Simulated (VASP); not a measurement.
# GdCu5 (P6/mmm) in VASP: a series of runs, part 2 of 2

VASP 6.6.1.

## (3) Single point, r2SCAN, collinear spin, ferrimagnetic start

POSCAR

```
GdCu5
1.0
    5.0359983000      0.0000000000      0.0000000000
   -2.5179991500      4.3613024600      0.0000000000
    0.0000000000      0.0000000000      4.1020000000
Cu Gd
5 1
Direct
    0.3333333300      0.6666666700      0.0000000000
    0.6666666700      0.3333333300      0.0000000000
    0.5000000000      0.0000000000      0.5000000000
    0.5000000000      0.5000000000      0.5000000000
    0.0000000000      0.5000000000      0.5000000000
    0.0000000000      0.0000000000      0.0000000000
```

INCAR.step1

```
SYSTEM = GdCu5
  PREC = Accurate
  ENCUT = 520
  ISMEAR = 0
  SIGMA = 0.05
  LREAL = .False.
  LASPH = .True.
  NELM = 150
  ISPIN = 2
  MAGMOM = 1 1 -1 -1 -1 -7
  LMAXMIX = 6
  NBANDS = 50
  GGA = PE
  ALGO = Normal
  EDIFF = 1E-4
  LWAVE = .True.
  LCHARG = .False.
```

INCAR.step2

```
SYSTEM = GdCu5
  PREC = Accurate
  ENCUT = 520
  EDIFF = 1E-6
  ISMEAR = 0
  SIGMA = 0.05
  LREAL = .False.
  LASPH = .True.
  NELM = 150
  ALGO = Normal
  ISIF = 2
  LWAVE = .False.
  LCHARG = .False.
  ISPIN = 2
  MAGMOM = 1 1 -1 -1 -1 -7
  LORBIT = 11
  LMAXMIX = 6
  METAGGA = R2SCAN
  LMIXTAU = .True.
  NBANDS = 50
  ISTART = 1
```

KPOINTS

```
Automatic mesh
0
Gamma
  4 4 5
  0 0 0
```

Potentials or basis: VASP PAW PBE potentials, release 64 (Cu, Gd).

Launch:

```console
$ cat potpaw_PBE.64/Cu/POTCAR potpaw_PBE.64/Gd/POTCAR > POTCAR
$ cp INCAR.step1 INCAR
$ mpirun -np 1 vasp_std > vasp.out
$ cp INCAR.step2 INCAR
$ mpirun -np 1 vasp_std > vasp.out
```

It took 5.7 min on 1 thread of AMD EPYC 9R45 (Zen 5), shared host; peak memory 0.3 GiB.

It converged, with:

- Free energy: -96.1243 eV
- Pressure: -2.1 GPa
- Net moment: -8.10 μB per cell
- Site moments: Cu -0.05, -0.10 (each value once); Gd -6.95 μB
- Valence electrons inside the program's atomic spheres: Cu 10.07, 10.05 (each value once); Gd 15.16

Stress tensor (GPa, compression positive):
```
-1.52  0.00  0.00
 0.00 -1.52  0.00
 0.00  0.00 -3.15
```

Levels at points of the mesh, in eV from the Fermi level:
Spin up:
```
           k point  band 30  band 31  band 32  band 33  band 34  band 35
(0.00, 0.00, 0.00)    -1.71    -0.63     0.20     0.20     0.28     1.18
(0.50, 0.00, 0.00)    -2.42    -1.82    -0.60     0.13     1.20     1.43
```
Spin down:
| k point | band 36 | band 37 | band 38 | band 39 | band 40 | band 41 | band 42 | band 43 | band 44 | band 45 |
| --- | --- | --- | --- | --- | --- | --- | --- | --- | --- | --- |
| (0.00, 0.00, 0.00) | -1.90 | -1.88 | -0.39 | -0.30 | -0.30 | 0.31 | 0.53 | 1.44 | 1.44 | 3.11 |
| (0.50, 0.00, 0.00) | -2.54 | -2.53 | -1.90 | -1.18 | -0.20 | 0.62 | 1.32 | 1.79 | 2.79 | 4.42 |

Caveat: the k points lie up to 0.36 Å⁻¹ apart; the PAW data sets were made with another functional, which shifts forces and pressure a little; spin-orbit coupling is left out, which moves the levels of the heavy elements; semilocal functionals describe open f shells poorly, which spoils levels, moments and volumes.

## (4) Single point, r2SCAN, collinear spin, ferrimagnetic start

POSCAR is that of step 3.

INCAR.step1

```
SYSTEM = GdCu5
  ALGO = Normal
  EDIFF = 1E-4
  ENCUT = 520
  GGA = PE
  ISMEAR = 0
  ISPIN = 2
  LASPH = .TRUE.
  LCHARG = .FALSE.
  LMAXMIX = 6
  LREAL = .FALSE.
  LWAVE = .TRUE.
  MAGMOM = 1 1 1 1 1 -7
  NBANDS = 50
  NELM = 150
  PREC = Accurate
  SIGMA = 0.05
```

INCAR.step2

```
SYSTEM = GdCu5
  ALGO = Normal
  EDIFF = 1E-7
  ENCUT = 520
  ISIF = 2
  ISMEAR = 0
  ISPIN = 2
  ISTART = 1
  LASPH = .TRUE.
  LCHARG = .FALSE.
  LMAXMIX = 6
  LMIXTAU = .TRUE.
  LORBIT = 11
  LREAL = .FALSE.
  LWAVE = .FALSE.
  MAGMOM = 1 1 1 1 1 -7
  METAGGA = R2SCAN
  NBANDS = 50
  NELM = 150
  PREC = Accurate
  SIGMA = 0.05
```

KPOINTS

```
k-points
0
G
  4 4 5
  0 0 0
```

Potentials or basis: VASP PAW PBE potentials, release 64 (Cu, Gd).

Launch:

```console
$ cat potpaw_PBE.64/Cu/POTCAR potpaw_PBE.64/Gd/POTCAR > POTCAR
$ cp INCAR.step1 INCAR
$ mpirun -np 1 vasp_std > vasp.out
$ cp INCAR.step2 INCAR
$ mpirun -np 1 vasp_std > vasp.out
```

OUTCAR:

```text
SYSTEM = GdCu5
   EDIFF = 1E-7
   ENCUT = 520
   ISIF = 2
   ISMEAR = 0
   ISPIN = 2
   ISTART = 1
   LASPH = .TRUE.
   LORBIT = 11
   LREAL = .FALSE.
   METAGGA = R2SCAN
   NELM = 150
   PREC = Accurate

 ion  position               nearest neighbor table
   1  0.333  0.667  0.000-   3 2.51   3 2.51   5 2.51   5 2.51   4 2.51   4 2.51   6 2.91   6 2.91
                             6 2.91
   2  0.667  0.333  0.000-   3 2.51   3 2.51   5 2.51   5 2.51   4 2.51   4 2.51   6 2.91   6 2.91
                             6 2.91
[... 1460 lines left out ...]
     -0.00000      2.90753      0.00000         0.000000     -0.000000      0.000000
      2.51800      1.45377      0.00000        -0.000000      0.000000      0.000000
      2.51800      0.00000      2.05100        -0.000000      0.000000      0.000000
      1.25900      2.18065      2.05100        -0.000000      0.000000      0.000000
     -1.25900      2.18065      2.05100         0.000000      0.000000      0.000000
      0.00000      0.00000      0.00000        -0.000000      0.000000      0.000000
 -----------------------------------------------------------------------------------
    total drift:                               -0.000000     -0.000000     -0.000000

  FREE ENERGIE OF THE ION-ELECTRON SYSTEM (eV)
  ---------------------------------------------------
  free  energy   TOTEN  =       -96.1243143090 eV

  energy  without entropy=      -96.1203769036  energy(sigma->0) =      -96.12234561

 total charge

# of ion       s       p       d       f       tot
--------------------------------------------------
    1        0.519   0.394   9.160   0.000  10.073
    2        0.519   0.394   9.160   0.000  10.073
    3        0.487   0.402   9.158   0.000  10.048
    4        0.487   0.402   9.158   0.000  10.048
    5        0.487   0.402   9.158   0.000  10.048
    6        2.049   5.641   0.514   6.960  15.165
--------------------------------------------------
tot          4.548   7.636  46.309   6.960  65.454

 magnetization (x)

# of ion       s       p       d       f       tot
--------------------------------------------------
    1       -0.003  -0.036  -0.013   0.000  -0.051
    2       -0.003  -0.036  -0.013   0.000  -0.051
    3       -0.005  -0.023  -0.071   0.000  -0.099
    4       -0.005  -0.023  -0.071   0.000  -0.099
    5       -0.005  -0.023  -0.071   0.000  -0.099
    6        0.003   0.116  -0.191  -6.873  -6.945
--------------------------------------------------
tot         -0.019  -0.024  -0.428  -6.873  -7.344
```

OUTCAR.step1:

```text
SYSTEM = GdCu5
   EDIFF = 1E-4
   ENCUT = 520
   GGA = PE
   ISMEAR = 0
[... 1473 lines left out ...]
      2.51800      0.00000      2.05100        -0.000000      0.000000      0.000000
      1.25900      2.18065      2.05100         0.000000      0.000000      0.000000
     -1.25900      2.18065      2.05100         0.000000      0.000000      0.000000
      0.00000      0.00000      0.00000        -0.000000      0.000000      0.000000
 -----------------------------------------------------------------------------------
    total drift:                               -0.000000     -0.000000     -0.000000

  FREE ENERGIE OF THE ION-ELECTRON SYSTEM (eV)
  ---------------------------------------------------
  free  energy   TOTEN  =       -31.3353583397 eV

  energy  without entropy=      -31.3298617648  energy(sigma->0) =      -31.33261005
```

OSZICAR.step1:

```text
N       E                     dE             d eps       ncg     rms          rms(c)
DAV:   1     0.614388403030E+03    0.61439E+03   -0.28051E+04  3260   0.630E+03
DAV:   2     0.122681963207E+03   -0.49171E+03   -0.45401E+03  2730   0.612E+02
DAV:   3    -0.149831566506E+02   -0.13767E+03   -0.12440E+03  2670   0.266E+02
DAV:   4    -0.313498170449E+02   -0.16367E+02   -0.15580E+02  3318   0.111E+02
[... 15 lines left out ...]
DAV:  20    -0.313355770737E+02    0.45019E-03   -0.66562E-04  2840   0.915E-01    0.450E-01
DAV:  21    -0.313353058951E+02    0.27118E-03   -0.10970E-03  2640   0.150E+00    0.122E-01
DAV:  22    -0.313353989835E+02   -0.93088E-04   -0.11049E-03  3684   0.476E-01    0.526E-01
DAV:  23    -0.313353583397E+02    0.40644E-04   -0.20973E-04  2000   0.537E-01
   1 F= -.31335358E+02 E0= -.31332610E+02  d E =-.549657E-02  mag=    -7.9495
```

Run time: 6.4 min. Hardware: 1 thread of AMD EPYC 9R45 (Zen 5), shared host; peak memory 0.3 GiB.

What came out:

```yaml
Free_energy: -96.1243 eV
Pressure: -2.2 GPa
Net_moment: -8.10 μB per cell
Site_moments: Cu -0.05, -0.10 (each value once); Gd -6.95 μB
Valence_electrons_inside_the_program's_atomic_spheres: Cu 10.07, 10.05 (each value once); Gd 15.16
```

Stress tensor (GPa, compression positive):
```
-1.63  0.00  0.00
 0.00 -1.63  0.00
 0.00  0.00 -3.25
```

Caveat: the k points lie up to 0.36 Å⁻¹ apart; the PAW data sets were made with another functional, which shifts forces and pressure a little; spin-orbit coupling is left out, which moves the levels of the heavy elements; semilocal functionals describe open f shells poorly, which spoils levels, moments and volumes. The state reached can hang on the start; a lower one may exist.
